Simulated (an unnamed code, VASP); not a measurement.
# Cross-check of GeW between VASP and the unnamed code, part 2 of 2

Wanted: the spread between two codes on one cell, functional and k mesh. The cell is invented: As first built, before any earlier steps moved the atoms: it takes the MoWC2 structure with some of its atoms replaced by other elements, volume scaled by an estimate. It may not be a known or stable phase. The cell comes out of the VASP series on this material, whose earlier steps may have relaxed, scaled or displaced it; both programs get it as it stands.

VASP 6.6.1 and the unnamed code.

So far: The starting structure; VASP: relaxation of cell and atoms, RPBE with D3(BJ).

## 3. The unnamed code: relaxation of cell and atoms, RPBE with D3(BJ)

Level of this step: the unnamed code beside VASP: Kohn-Sham DFT, plane waves, RPBE with D3(BJ) (unnamed code).

The unnamed code runs on its default PAW (the set named soft_2) files.

The same cell, functional, mesh and smearing now go to the unnamed code, which takes its cutoff from its data sets.

The input, input.yaml:

```yaml
crystal:
  lattice:
    - [3.090238, 0.0, 0.0]
    - [0.0, 3.180432, 0.0]
    - [0.0, 0.0, 5.511191]
  atoms:
    - { symbol: W, position: [0.5, 0.5, 0.16603008] }
    - { symbol: W, position: [0.5, 0.0, 0.66718481] }
    - { symbol: Ge, position: [0.0, 0.0, 0.99870382] }
    - { symbol: Ge, position: [0.0, 0.5, 0.50138328] }
hamiltonian:
  xc: rpbe
  pseudopotentials: { kind: paw }
  dispersion: d3bj
kpoints:
  mp_grid: { grid: [6, 6, 4] }
scf:
  occupations: { method: fermi_dirac, width: 0.05 }
relax:
  f_tol: 0.01
  max_steps: 60
  cell: { stress_tol: 0.05 }
output:
  forces: true
  stress: true
```

Launch:

```bash
> dft run input.yaml --threads 4 --pin off --max-ram 9216MiB --backend cpu --events-out ev --progress --plain --runs-dir out
```

Numbers of over 12 decimals in the logs are rounded to 6 here.

The log of the run:

```text
Engine: dft, x86_64-unknown-linux-gnu
Pseudopotentials: kind: paw
Pseudopotential: W, paw, valence charge 14, recommended cutoff 420 eV (normal), W.paw
Pseudopotential: Ge, paw, valence charge 14, recommended cutoff 420 eV (normal), Ge.paw
Functional definition: RPBE
  parameter kappa = 0.804
  parameter beta = 0.066725
  exchange = rpbe_x(kappa = kappa, mu = beta*pi^2/3)
  correlation = pbe_c(beta = beta)
Crystal: 4 atoms, lattice volume = 54.166 Å³
Basis set: ecut = 420 eV, 1059 PW (Γ), exchange–correlation on 48×48×80 points (8 copies of the dense FFT grid, shifted against one another)
Bands: 34, of which v1, the nominal top of the filled ones, is band 28 counted from 1 (27 counted from 0)
Symmetry: 4 space group operations
Space group: Pmm2 (ITA 25), of the structure as read, at distance tolerance 3.8e-5 Å
k-points: 48 of 144 (time reversal used)
Non-local potential: W, projectors of the file, l = 0: 3, l = 1: 2, l = 2: 2, l = 3: 1
Non-local potential: Ge, projectors of the file, l = 0: 2, l = 1: 2, l = 2: 3, l = 3: 1
PAW form: soft (Blöchl's): semilocal exchange-correlation on the pseudo side does not see the compensation charge
PAW frozen core: W, regenerated for the run's functional, and the local potential with it (the file was generated under x = pbe(κ = 0.804, μ = 0.219515), c = pbe(β = 0.066725))
PAW frozen core: Ge, regenerated for the run's functional, and the local potential with it (the file was generated under x = pbe(κ = 0.804, μ = 0.219515), c = pbe(β = 0.066725))
PAW one-centre angular grid: W, 590 points (default); XC on 64 Gauss nodes
PAW one-centre angular grid: Ge, 590 points (default); XC on 64 Gauss nodes
Initial density: superposition of atomic densities (neutral atoms: chi_scale 0, normalization atom), corrected by the library's trained network
Initial wavefunctions: pseudopotential atomic-orbital guess
Functional: x = rpbe, c = pbe(β = 0.066725)
SCF iter   1: F=—  HF=-29408.426583 eV  |F-HF|=—  |Δ(HF+E_count)|=         —  Δρ=8.95e-3  dr2=2.96e-2  ethr=1.77e-3  ⟨swp⟩=5.9  Hψ=6965  notcnv=0
preconditioner: auto → Kerker (q_TF=auto, 2.743 Å⁻¹)  [metal: Δε(μ)=0.013 eV  Ē_g=17.938 eV  σ=0.050 eV  W_gap=0.06  n_scr=16 (ndim 8)  ℏωp=31.9 eV  f_vac=0.000  D(μ)=1.16/eV (n_scr^D=2)]
SCF iter   2: F=—  HF=-29408.425539 eV  |F-HF|=—  |Δ(HF+E_count)|=   1.04e-3  Δρ=5.50e-3  dr2=1.15e-2  ethr=5.29e-5  ⟨swp⟩=1.1  Hψ=2022  notcnv=0  defer=10
SCF iter   3: F=—  HF=-29408.425650 eV  |F-HF|=—  |Δ(HF+E_count)|=   1.11e-4  Δρ=9.64e-4  dr2=3.21e-4  ethr=2.05e-5  ⟨swp⟩=2.6  Hψ=2496  notcnv=0  defer=10
SCF iter   4: F=—  HF=-29408.425415 eV  |F-HF|=—  |Δ(HF+E_count)|=   2.35e-4  Δρ=3.80e-4  dr2=5.13e-5  ethr=5.73e-7  ⟨swp⟩=2.0  Hψ=2540  notcnv=0  defer=10
SCF iter   5: F=—  HF=-29408.425394 eV  |F-HF|=—  |Δ(HF+E_count)|=   2.14e-5  Δρ=8.05e-5  dr2=4.11e-6  ethr=9.16e-8  ⟨swp⟩=2.2  Hψ=2331  notcnv=0  defer=10
SCF iter   6: F=—  HF=-29408.425394 eV  |F-HF|=—  |Δ(HF+E_count)|=   4.49e-7  Δρ=1.97e-5  dr2=2.10e-7  ethr=7.34e-9  ⟨swp⟩=2.0  Hψ=2058  notcnv=0  defer=10
SCF iter   7: F=-29408.425394 eV  HF=-29408.425394 eV  |F-HF|=1.72e-9  |Δ(HF+E_count)|=   5.49e-9  Δρ=3.74e-6  dr2=6.61e-9  ethr=1.79e-10  ⟨swp⟩=4.2  Hψ=5161  notcnv=0
SCF 1 converged in 7 iterations: F = -29408.425394 eV  dr2 = 6.61e-9
  greatest PAW one-centre occupation: 0.999 electrons in one spin orbital (limit 2), on the W atom at site 0 (counted from 0), in its partial waves of l = 0
relax step   1: F+E_penalty+E_count = -29408.42539410 eV  Δ(F+E_penalty+E_count) = +0.000e0 eV  max|allowed force component| = 2.215e-1 eV/Å  Δτ_max = 0.0000 Å  P = +18.477 GPa  Ω = 54.166 Å³  (7 SCF iters, dr2 threshold 1.00e-7 eV, accepted)
[... from here on, the SCF cycles and remarks between the steps are left out ...]
relax step   2: F+E_penalty+E_count = -29408.99649768 eV  Δ(F+E_penalty+E_count) = -5.711e-1 eV  max|allowed force component| = 7.115e-2 eV/Å  Δτ_max = 0.0057 Å  P = +2.666 GPa  Ω = 56.129 Å³  energy of the carried Pulay correction = -1.117e-3 eV  (6 SCF iters, dr2 threshold 4.00e-7 eV, accepted)
relax step   3: F+E_penalty+E_count = -29409.38179967 eV  Δ(F+E_penalty+E_count) = -3.853e-1 eV  max|allowed force component| = 2.475e-2 eV/Å  Δτ_max = 0.0035 Å  P = +2.698 GPa  Ω = 55.321 Å³  energy of the carried Pulay correction = -6.626e-4 eV  (6 SCF iters, dr2 threshold 4.00e-7 eV, accepted)
relax step   4: F+E_penalty+E_count = -29409.58191767 eV  Δ(F+E_penalty+E_count) = -2.001e-1 eV  max|allowed force component| = 1.006e-1 eV/Å  Δτ_max = 0.0060 Å  P = +2.672 GPa  Ω = 54.713 Å³  energy of the carried Pulay correction = -3.157e-4 eV  (6 SCF iters, dr2 threshold 4.00e-7 eV, accepted)
relax step   5: F+E_penalty+E_count = -29409.67696916 eV  Δ(F+E_penalty+E_count) = -9.505e-2 eV  max|allowed force component| = 6.408e-2 eV/Å  Δτ_max = 0.0063 Å  P = +0.972 GPa  Ω = 54.408 Å³  energy of the carried Pulay correction = -1.402e-4 eV  (6 SCF iters, dr2 threshold 4.00e-7 eV, accepted)
relax step   6: F+E_penalty+E_count = -29409.67720801 eV  Δ(F+E_penalty+E_count) = -2.389e-4 eV  max|allowed force component| = 2.022e-2 eV/Å  Δτ_max = 0.0016 Å  P = +0.179 GPa  Ω = 54.362 Å³  energy of the carried Pulay correction = -1.136e-4 eV  (6 SCF iters, dr2 threshold 4.00e-7 eV, accepted)
relax step   7: F+E_penalty+E_count = -29409.68043886 eV  Δ(F+E_penalty+E_count) = -3.231e-3 eV  max|allowed force component| = 1.963e-3 eV/Å  Δτ_max = 0.0028 Å  P = -0.117 GPa  Ω = 54.514 Å³  energy of the carried Pulay correction = -2.010e-4 eV  (6 SCF iters, dr2 threshold 4.00e-7 eV, accepted)
relax step   8: F+E_penalty+E_count = -29409.68052493 eV  Δ(F+E_penalty+E_count) = -8.608e-5 eV  max|allowed force component| = 4.176e-3 eV/Å  Δτ_max = 0.0005 Å  P = +0.146 GPa  Ω = 54.455 Å³  energy of the carried Pulay correction = -1.675e-4 eV  (6 SCF iters, dr2 threshold 1.38e-7 eV, accepted)
relax step   9: F+E_penalty+E_count = -29409.68052476 eV  Δ(F+E_penalty+E_count) = +1.711e-7 eV  max|allowed force component| = 7.723e-5 eV/Å  Δτ_max = 0.0001 Å  P = -0.033 GPa  Ω = 54.483 Å³  energy of the carried Pulay correction = -1.834e-4 eV  (6 SCF iters, dr2 threshold 1.02e-7 eV, accepted)
relax step  10: F+E_penalty+E_count = -29409.68052827 eV  Δ(F+E_penalty+E_count) = -3.506e-6 eV  max|allowed force component| = 1.034e-4 eV/Å  Δτ_max = 0.0000 Å  P = -0.000 GPa  Ω = 54.478 Å³  energy of the carried Pulay correction = -1.807e-4 eV  (6 SCF iters, dr2 threshold 7.39e-9 eV, accepted)
relax step  11: F+E_penalty+E_count = -29409.72057067 eV  Δ(F+E_penalty+E_count) = -4.004e-2 eV  max|allowed force component| = 6.282e-5 eV/Å  Δτ_max = 0.0000 Å  P = +1.118 GPa  Ω = 54.478 Å³  stress off target by 3.17e0 GPa  SCF on the basis re-selected at this cell (its energy is not comparable with the rows above)  (7 SCF iters)
relax step  12: F+E_penalty+E_count = -29409.72540435 eV  Δ(F+E_penalty+E_count) = -4.834e-3 eV  max|allowed force component| = 3.734e-3 eV/Å  Δτ_max = 0.0014 Å  P = +0.316 GPa  Ω = 54.534 Å³  energy of the carried Pulay correction = -2.653e-5 eV  (6 SCF iters, dr2 threshold 4.00e-7 eV, accepted)
relax step  13: F+E_penalty+E_count = -29409.72547069 eV  Δ(F+E_penalty+E_count) = -6.634e-5 eV  max|allowed force component| = 2.419e-3 eV/Å  Δτ_max = 0.0008 Å  P = -0.025 GPa  Ω = 54.600 Å³  energy of the carried Pulay correction = -6.341e-5 eV  (6 SCF iters, dr2 threshold 4.00e-7 eV, accepted)
relax step  14: F+E_penalty+E_count = -29409.72547642 eV  Δ(F+E_penalty+E_count) = -5.727e-6 eV  max|allowed force component| = 2.832e-4 eV/Å  Δτ_max = 0.0002 Å  P = +0.001 GPa  Ω = 54.595 Å³  energy of the carried Pulay correction = -6.037e-5 eV  (6 SCF iters, dr2 threshold 1.39e-8 eV, accepted)
relax step  15: F+E_penalty+E_count = -29409.72556162 eV  Δ(F+E_penalty+E_count) = -8.520e-5 eV  max|allowed force component| = 2.823e-4 eV/Å  Δτ_max = 0.0000 Å  P = -0.002 GPa  Ω = 54.595 Å³  stress off target by 4.18e-3 GPa  SCF on the basis re-selected at this cell (its energy is not comparable with the rows above)  (9 SCF iters)
basis re-selected at this cell: Δ(F+E_penalty+E_count) = -8.520e-5 eV, ΔP = -0.003 GPa vs the last step (what re-selecting the basis moved, of the pressure what is left beyond the Pulay correction that the steps carried, after the strain that the cell walked since its last selection, with what the two solves' SCF thresholds leave and, on support functions, any second-order correction that the steps lacked; it is no measure of the basis error at this ecutwfc). The dense FFT grid was sized anew with the basis: this SCF ran on 27×20×36 points, the steps before it on 25×20×36, so part of this shift can come from that change (see relax.cell in the input reference). [rest of the remark cut]
SCF converged after 9 iterations
Free energy (F): -29409.725562 eV
Harris-Foulkes:  -29409.725562 eV  (|F-HF|=0.00e0)
Internal energy: -29409.717143 eV  (E = F + TS)
E sigma→0 (E₀):  -29409.721352 eV
Entropy (-TS):   -0.008419 eV (-2.105 meV/atom)
Fermi energy:    21.718749 eV
--- Per-component energies (eV) ---
  E_band       = -132.891312
  E_kinetic    = 1148.998286
  E_local      = -4777.006444  (includes V_loc(G=0)·N_el)
  E_nonlocal   = 841.933640
  E_hartree    = 2074.430784
  E_xc         = -695.409898
  E_vxc        = -619.527224  (∫ρ·V_xc dr)
  E_paw        = -21203.948010  (= ΣΔE_a)
  E_vpaw       = -876.151677  (= ΣTr[D̂ρ^β])
  E_aug_tail   = 0.000539  (compensation charges beyond the density's cutoff)
  E_ewald      = -6782.777405
  E_disp       = -15.539673  (pairwise vdW)
  E_core_change = -0.398961  (= ΣΔE_core)
  E_smearing   = -0.008419  (= −TS)
  E_closure    = -0.000000  (closes the sum)
  Σ components = -29409.725562   (vs F -29409.725562, Δ=0.00e0)
--- Forces (eV/Å), atoms counted from 1 ---
  atom   1  W      0.00000000     0.00000000     0.00016787
  atom   2  W      0.00000000     0.00000000     0.00028233
  atom   3  Ge     0.00000000     0.00000000    -0.00022429
  atom   4  Ge     0.00000000     0.00000000    -0.00022592
  max |Σ_I F_I| component: 1.24e-8 eV/Å
--- Stress (GPa, compression-positive) ---
        0.001254      -0.000000       0.000000
       -0.000000      -0.004180      -0.000000
        0.000000      -0.000000      -0.002288
  P = ⅓ Tr σ = -0.0017 GPa (-0.017 kbar)
--- Relaxed structure (13 steps of the walk, 13 accepted, 2 SCFs on fresh bases) ---
  F+E_penalty+E_count = -29409.72556162 eV   max|allowed force component| = 2.823e-4 eV/Å   (the final SCF, on the basis selected at the relaxed cell)
  cell:  # Å, volume = 54.5947 Å³
    - [3.752533, 0.0, 0.0]
    - [0.0, 2.885434, 0.0]
    - [0.0, 0.0, 5.042138]
  atoms:
    - { symbol: W, position: [0.500000, 0.500000, 0.167548] }
    - { symbol: W, position: [0.500000, 0.0, 0.667548] }
    - { symbol: Ge, position: [0.0, 0.0, 0.999103] }
    - { symbol: Ge, position: [0.0, 0.500000, 0.499103] }
```

Wall time 17 s (4 threads of Intel Xeon Platinum 8488C (Sapphire Rapids), shared host); peak memory 0.47 GiB; 63 s of CPU time.

## 4. Side by side

Known differences besides the PAW data sets themselves: both relaxations stop at a tolerance, which leaves soft axes loose, and VASP keeps its plane-wave basis; the data sets hold 56 valence electrons in the unnamed code (default PAW (the set named soft_2) files) and 40 in VASP; the cutoff is 420 eV in the unnamed code and 520 eV in VASP; the unnamed code makes its cores anew for this functional, VASP keeps those of its PBE data sets; VASP leaves aspherical gradient terms in its spheres out (LASPH is not set), the unnamed code keeps them; the unnamed code adds a Pulay correction to the stress that steers its cell, VASP none. Total energies have different zeros and are not compared.

The two programs side by side:

```csv
quantity,unnamed code,VASP,difference
volume (Å³),54.59,54.44,+0.29 %
"edge a after relaxation, in the typed setting (Å)",3.752,3.752,+0.02 %
"edge b after relaxation, in the typed setting (Å)",2.885,2.882,+0.13 %
"edge c after relaxation, in the typed setting (Å)",5.042,5.035,+0.14 %
```

The walks stopped with 0.00 GPa left in the unnamed code and 0.05 GPa in VASP; each walk ends within a tolerance, so the volume difference is uncertain by about these residues over the bulk modulus, most in soft cells.

## 5. Summary of results

| Property | Result |
| --- | --- |
| difference in volume (relaxation of cell and atoms, RPBE with D3(BJ)) | 0.29 % |

**Reading.** The difference in volume is 0.29 % (relaxation of cell and atoms, RPBE with D3(BJ)), within the 1.2 % picked in this series as the mark of a large difference, as far as the stopping tolerances let one tell. Differences of this kind measure data sets and numerical settings, not the functional's error against experiment.

[Lines on the potential files, build, host, timing and source positions are cut from VASP's logs without a mark.]

[Logs are printed without paths, hosts, clocks, repeated set-up lines and the standing remarks that a program may print on its own settings, such as how far it seeks lower states.]

[Hosts, paths, dates, database ids (printed as entryN), source tags and the programs' standing remarks are cut or masked in the printed files.]
